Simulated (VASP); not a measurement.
# SrNi2As2: cell size against the level of theory

Wanted: equilibrium cells of SrNi2As2 at many levels, with their cost. The levels: LDA, PBEsol, r2SCAN, r2SCAN + rVV10, AM05 and r2SCAN + D4. The start is a computed cell from the Materials Project.

Method: LDA, spin-polarised from a ferromagnetic start; plane waves and PAW (Sr_sv, Ni, As), in the first sound run; inputs show where later runs differ, in VASP 6.6.1.

## (1) The starting structure

It takes space group I4/mmm (No. 139, tetragonal). Conventional cell: a = 4.073 Å, b = 4.073 Å, c = 10.991 Å, α = 90.00°, β = 90.00°, γ = 90.00°. Sr has 10 As at 3.29 to 3.90 Å and 8 Ni at 3.42 Å nearest. Nearest to Ni lie 4 As at 2.34 Å and 4 Ni at 2.88 Å and 4 Sr at 3.42 Å. Nearest to As lie 4 Ni at 2.34 Å and 5 As at 3.19 to 3.69 Å and 5 Sr at 3.29 to 3.90 Å. Farther neighbours are not listed.

## (2) Magnetic order: ferromagnetic

The properties of a magnet depend on its order, so a few collinear patterns are compared first on the cell as listed, beginning with all moments parallel. LDA, the lowest rung, knows the local density alone.

Input file INCAR:

```
SYSTEM = SrNi2As2
PREC = Accurate
ENCUT = 400
EDIFF = 1E-06
NELM = 100
ISMEAR = -1
SIGMA = 0.05
LREAL = .FALSE.
ALGO = Normal
GGA = CA
NBANDS = 30
ISPIN = 2
MAGMOM = 0 1 1 0 0
LASPH = .TRUE.
LMAXMIX = 4
LORBIT = 11
LWAVE = .FALSE.
LCHARG = .FALSE.
KPAR = 8
ISIF = 2
```

Input file POSCAR:

```
SrNi2As2
1.0
   -2.0366277325      2.0366277325      5.4956000884
    2.0366277325     -2.0366277325      5.4956000884
    2.0366277325      2.0366277325     -5.4956000884
Sr Ni As
1 2 2
Direct
    0.0000000000      0.0000000000      0.0000000000
    0.7500000000      0.2500000000      0.5000000000
    0.2500000000      0.7500000000      0.5000000000
    0.6452732300      0.6452732300      0.0000000000
    0.3547267700      0.3547267700      0.0000000000
```

Input file KPOINTS:

```
Automatic mesh
0
Gamma
8 8 8
0 0 0
```

The projector-augmented-wave data sets are Sr_sv, Ni and As (PBE family, release 64).

Command:

```bash
$ mpirun -np 8 vasp_std
```

What it wrote:

```text
[banner, memory and clock lines left out]
running    8 mpi-ranks, on    1 nodes
 distrk:  each k-point on    1 cores,    8 groups
 distr:  one band on    1 cores,    1 groups

 POSCAR found type information on POSCAR SrNiAs
 POSCAR found :  3 types and       5 ions
|                                                                             |
|           W    W    AA    RRRRR   N    N  II  N    N   GGGG   !!!           |
|           W    W   A  A   R    R  NN   N  II  NN   N  G    G  !!!           |
|           W    W  A    A  R    R  N N  N  II  N N  N  G       !!!           |
|           W WW W  AAAAAA  RRRRR   N  N N  II  N  N N  G  GGG   !            |
|           WW  WW  A    A  R   R   N   NN  II  N   NN  G    G                |
|           W    W  A    A  R    R  N    N  II  N    N   GGGG   !!!           |
|                                                                             |
|     For optimal performance we recommend to set                             |
|       NCORE = 2 up to number-of-cores-per-socket                            |
|     NCORE specifies how many cores store one orbital (NPAR=cpu/NCORE).      |
|     This setting can greatly improve the performance of VASP for DFT.       |
|     The default, NCORE=1 might be grossly inefficient on modern             |
|     multi-core architectures or massively parallel machines. Do your        |
|     Unfortunately you need to use the default for GW and RPA                |
|     calculations (for HF NCORE is supported but not extensively tested      |
|     yet).                                                                   |
|                                                                             |

|                                                                             |
|               ----> ADVICE to this user running VASP <----                  |
|                                                                             |
|     You enforced a specific xc type in the INCAR file but a different       |
|     [... a line on the potential file left out ...]
|     I HOPE YOU KNOW WHAT YOU ARE DOING!                                     |
|                                                                             |

 LDA part: xc-table for (Slater(with rela. corr.)+CA(PZ))
 , standard interpolation
 POSCAR, INCAR and KPOINTS ok, starting setup
 FFT: planning ... GRIDC
 FFT: planning ... GRID_SOFT
 FFT: planning ... GRID
 WAVECAR not read
 entering main loop
       N       E                     dE             d eps       ncg     rms          rms(c)
DAV:   1     0.246825707138E+03    0.24683E+03   -0.15140E+04  7080   0.116E+03
DAV:   2    -0.128546103330E+02   -0.25968E+03   -0.24790E+03  7278   0.286E+02
DAV:   3    -0.317481703151E+02   -0.18894E+02   -0.18392E+02  8696   0.871E+01
DAV:   4    -0.324559390275E+02   -0.70777E+00   -0.70269E+00 11334   0.146E+01
DAV:   5    -0.324695102884E+02   -0.13571E-01   -0.13561E-01  9020   0.168E+00    0.288E+01
DAV:   6    -0.417140430790E+02   -0.92445E+01   -0.91034E+01  8708   0.126E+02    0.337E+01
DAV:   7    -0.296750168021E+02    0.12039E+02   -0.26980E+01  8862   0.805E+01    0.860E+00
DAV:   8    -0.297469436215E+02   -0.71927E-01   -0.58199E+00 10862   0.257E+01    0.734E+00
DAV:   9    -0.295160320515E+02    0.23091E+00   -0.12030E+00  9790   0.131E+01    0.280E+00
DAV:  10    -0.295293762721E+02   -0.13344E-01   -0.48877E-02  9048   0.142E+00    0.202E+00
DAV:  11    -0.295324350761E+02   -0.30588E-02   -0.33670E-03 10506   0.519E-01    0.149E+00
DAV:  12    -0.295358037475E+02   -0.33687E-02   -0.36157E-03  9848   0.695E-01    0.486E-01
DAV:  13    -0.295356838121E+02    0.11994E-03   -0.78494E-04  8648   0.203E-01    0.245E-01
DAV:  14    -0.295354392024E+02    0.24461E-03   -0.26842E-04 10020   0.205E-01    0.109E-01
DAV:  15    -0.295353885580E+02    0.50644E-04   -0.15408E-04 11124   0.128E-01    0.311E-02
DAV:  16    -0.295353887839E+02   -0.22594E-06   -0.26218E-05 10478   0.319E-02    0.264E-02
DAV:  17    -0.295353885641E+02    0.21982E-06   -0.97806E-07  4568   0.105E-02
   1 F= -.29535389E+02 E0= -.29523259E+02  d E =-.242589E-01  mag=    -0.0006
```

It took 44 s on 8 MPI ranks of Intel Xeon 6975P-C (Granite Rapids), shared host; peak memory 2.8 GiB.

The logs omit lines about the potential files and the build; timing stands in the text.

OUTCAR, selected parts (step 2):

```text
ion  position               nearest neighbor table
   1  0.000  0.000  0.000-   4 3.29   4 3.29   4 3.29   5 3.29   4 3.29   5 3.29   5 3.29   5 3.29
                             2 3.42   3 3.42   2 3.42   3 3.42   2 3.42   2 3.42   3 3.42   3 3.42
   2  0.750  0.250  0.500-   5 2.34   4 2.34   5 2.34   4 2.34   3 2.88   3 2.88   3 2.88   3 2.88
                             1 3.42   1 3.42   1 3.42   1 3.42
   3  0.250  0.750  0.500-   5 2.34   4 2.34   5 2.34   4 2.34   2 2.88   2 2.88   2 2.88   2 2.88
                             1 3.42   1 3.42   1 3.42   1 3.42
   4  0.645  0.645  0.000-   3 2.34   2 2.34   2 2.34   3 2.34   1 3.29   1 3.29   1 3.29   1 3.29
                             1 3.90
   5  0.355  0.355  0.000-   2 2.34   3 2.34   3 2.34   2 2.34   1 3.29   1 3.29   1 3.29   1 3.29
                             1 3.90

  LATTYP: Found a body centered tetragonal cell.
 ALAT       =     4.0732554650
 C/A-ratio  =     2.6983822329

 Subroutine GETGRP returns: Found 16 space group operations
 (whereof 16 operations were pure point group operations)

The static configuration has the point symmetry D_4h.

 Found     59 irreducible k-points:

   k-points           NKPTS =     59   k-points in BZ     NKDIM =     59   number of bands    NBANDS=     30

   dimension x,y,z NGX =    40 NGY =   40 NGZ =   40
   dimension x,y,z NGXF=    80 NGYF=   80 NGZF=   80

   ENCUT  =  400.0 eV  29.40 Ry    5.42 a.u.  10.12 10.12 10.12*2*pi/ulx,y,z

   NELECT =      40.0000    total number of electrons

 k-points in reciprocal lattice and weights: Automatic mesh
   0.00000000  0.00000000  0.00000000       0.002
   0.12500000 -0.00000000  0.00000000       0.016
   0.25000000 -0.00000000  0.00000000       0.016
   0.37500000 -0.00000000  0.00000000       0.016
   0.50000000 -0.00000000  0.00000000       0.008
   0.12500000  0.12500000  0.00000000       0.016
   0.25000000  0.12500000  0.00000000       0.031
   0.37500000  0.12500000  0.00000000       0.031
   0.50000000  0.12500000  0.00000000       0.031
[...]
-0.37500000 -0.37500000  0.37500000       0.004
   0.50000000  0.50000000  0.50000000       0.002

 average (electrostatic) potential at core
       1 -34.9813       2 -85.0002       3 -85.0002       4 -48.4637       5 -48.4637

 E-fermi :   5.7561

 spin component 1
 k-point     1 :       0.0000    0.0000    0.0000
  band No.  band energies     occupation
    ...
     15       4.2322      1.00000
     16       4.2616      1.00000
     17       4.4944      1.00000
     18       4.4944      1.00000
     19       4.8419      1.00000
     20       6.5342      0.00000
     21       7.1982      0.00000
     22       7.1982      0.00000
     23       8.2735      0.00000
     24       8.6408      0.00000
    ...

 k-point     2 :       0.1250   -0.0000    0.0000
  band No.  band energies     occupation
    ...
     15       4.1706      1.00000
     16       4.2654      1.00000
     17       4.3621      1.00000
     18       4.3660      1.00000
     19       5.0406      1.00000
     20       6.0239      0.00469
     21       7.0192      0.00000
     22       7.3937      0.00000
     23       8.4272      0.00000
     24       9.1459      0.00000
    ...

 k-point     3 :       0.2500   -0.0000    0.0000
  band No.  band energies     occupation
    ...
     16       4.1434      1.00000
     17       4.1434      1.00000
     18       4.3368      1.00000
     19       5.4333      0.99843
     20       5.5455      0.98539
     21       6.7071      0.00000
     22       7.7605      0.00000
     23       8.2811      0.00000
     24       9.2659      0.00000
     25      10.2563      0.00000
    ...

 k-point     4 :       0.3750   -0.0000    0.0000
  band No.  band energies     occupation
    ...
     15       3.7857      1.00000
     16       3.8943      1.00000
     17       4.0615      1.00000
     18       4.3135      1.00000
     19       5.6225      0.93533
     20       5.7857      0.35589
     21       6.6154      0.00000
     22       7.1986      0.00000
     23       8.5363      0.00000
     24       8.8911      0.00000
    ...

 k-point     5 :       0.5000   -0.0000    0.0000
  band No.  band energies     occupation
    ...
     14       3.6516      1.00000
     15       3.6699      1.00000
     16       3.7005      1.00000
     17       4.0476      1.00000
     18       4.2765      1.00000
     19       5.8665      0.09899
     20       6.2030      0.00013
     21       6.3320      0.00001
     22       6.7424      0.00000
     23       8.3310      0.00000
    ...

 k-point     6 :       0.1250    0.1250    0.0000
  band No.  band energies     occupation
    ...
     15       4.1235      1.00000
     16       4.2337      1.00000
     17       4.2377      1.00000
     18       4.4269      1.00000
     19       5.0246      1.00000
     20       6.0217      0.00491
     21       6.4022      0.00000
     22       8.1751      0.00000
     23       8.2164      0.00000
     24       9.4621      0.00000
    ...

  Total       -2.7415627     -2.7415627     -2.8490462      0.0000000     -0.0000000     -0.0000000
  in kB      -48.1737387    -48.1737387    -50.0623983      0.0000000     -0.0000000     -0.0000000
  external PRESSURE =     -48.8032919 kB  Pullay stress =       0.0000000 kB

  energy-cutoff  :      400.00
  volume of cell :       91.18
      direct lattice vectors                 reciprocal lattice vectors
    -2.036627732  2.036627732  5.495600088     0.000000000  0.245503875  0.090981875
     2.036627732 -2.036627732  5.495600088     0.245503875  0.000000000  0.090981875
     2.036627732  2.036627732 -5.495600088     0.245503875  0.245503875  0.000000000

 POSITION                                       TOTAL-FORCE (eV/Angst)
 -----------------------------------------------------------------------------------
      0.00000      0.00000      0.00000        -0.000000     -0.000000      0.000000
     -0.00000      2.03663      2.74780        -0.000000     -0.000000      0.000000
      2.03663     -0.00000      2.74780        -0.000000     -0.000000      0.000000
      0.00000      0.00000      7.09233        -0.000000     -0.000000      0.107756
      0.00000      0.00000      3.89887         0.000000      0.000000     -0.107756
 -----------------------------------------------------------------------------------
    total drift:                               -0.000000     -0.000000     -0.000000

  FREE ENERGIE OF THE ION-ELECTRON SYSTEM (eV)
  ---------------------------------------------------
  free  energy   TOTEN  =       -29.5353885641 eV

  energy  without entropy=      -29.5111296971  energy(sigma->0) =      -29.52325913

 total charge
# of ion       s       p       d       tot
------------------------------------------
    1        2.005   5.713   0.246   7.964
    2        0.457   0.485   8.478   9.419
    3        0.457   0.485   8.478   9.419
    4        1.227   1.529   0.070   2.827
    5        1.227   1.529   0.070   2.827
--------------------------------------------------
tot          5.373   9.741  17.342  32.455

 magnetization (x)
# of ion       s       p       d       tot
------------------------------------------
    1       -0.000  -0.000  -0.000  -0.000
    2       -0.000  -0.000  -0.000  -0.000
    3       -0.000  -0.000  -0.000  -0.000
    4       -0.000  -0.000   0.000  -0.000
    5       -0.000  -0.000   0.000  -0.000
--------------------------------------------------
tot         -0.000  -0.000  -0.000  -0.000

[... 6 further parts left out ...]
```

The PAW data sets were made with PBE, though LDA sets exist; this is a small mismatch. At this level the cell is under a tension of 4.9 GPa, so at these settings it is away from equilibrium.

This step gave:

| Quantity | Value |
| --- | --- |
| SCF cycles | 17 |
| electrons | 40 |
| bands | 30 |
| irreducible k-points | 59 |
| symmetry operations | 16 |
| free energy (TOTEN) | -29.54 eV |
| energy at zero smearing | -29.52 eV |
| Fermi energy | 5.756 eV |
| pressure | -4.880 GPa |
| moment of the cell, from the last line of the log | 0 μB |
| metallic | yes |

The spin moment in the PAW sphere vanishes on all atoms.

Force by atom:

| atom | x (eV/Å) | y (eV/Å) | z (eV/Å) | size |
| --- | --- | --- | --- | --- |
| Sr1 | 0.000 | 0.000 | 0.000 | 0.000 |
| Ni2 | 0.000 | 0.000 | 0.000 | 0.000 |
| Ni3 | 0.000 | 0.000 | 0.000 | 0.000 |
| As4 | 0.000 | 0.000 | 0.108 | 0.108 |
| As5 | 0.000 | 0.000 | -0.108 | 0.108 |

The moments fall under 0.1 μB, and the mesh shows no gap.

(Continued in part 2 of 6.)

[Lines on the potential files, build, host, timing and source positions are cut from VASP's logs without a mark.]

[Logs are printed without paths, hosts, clocks, repeated set-up lines and the standing remarks that a program may print on its own settings, such as how far it seeks lower states.]

[Hosts, paths, dates, database ids (printed as entryN), source tags and the programs' standing remarks are cut or masked in the printed files.]

[A measured line is paired with the nearest computed mode of its activity, which favours agreement.]

[In band tables of VASP the shares of atoms and orbitals are scaled to a sum of 1 inside the atoms' spheres.]
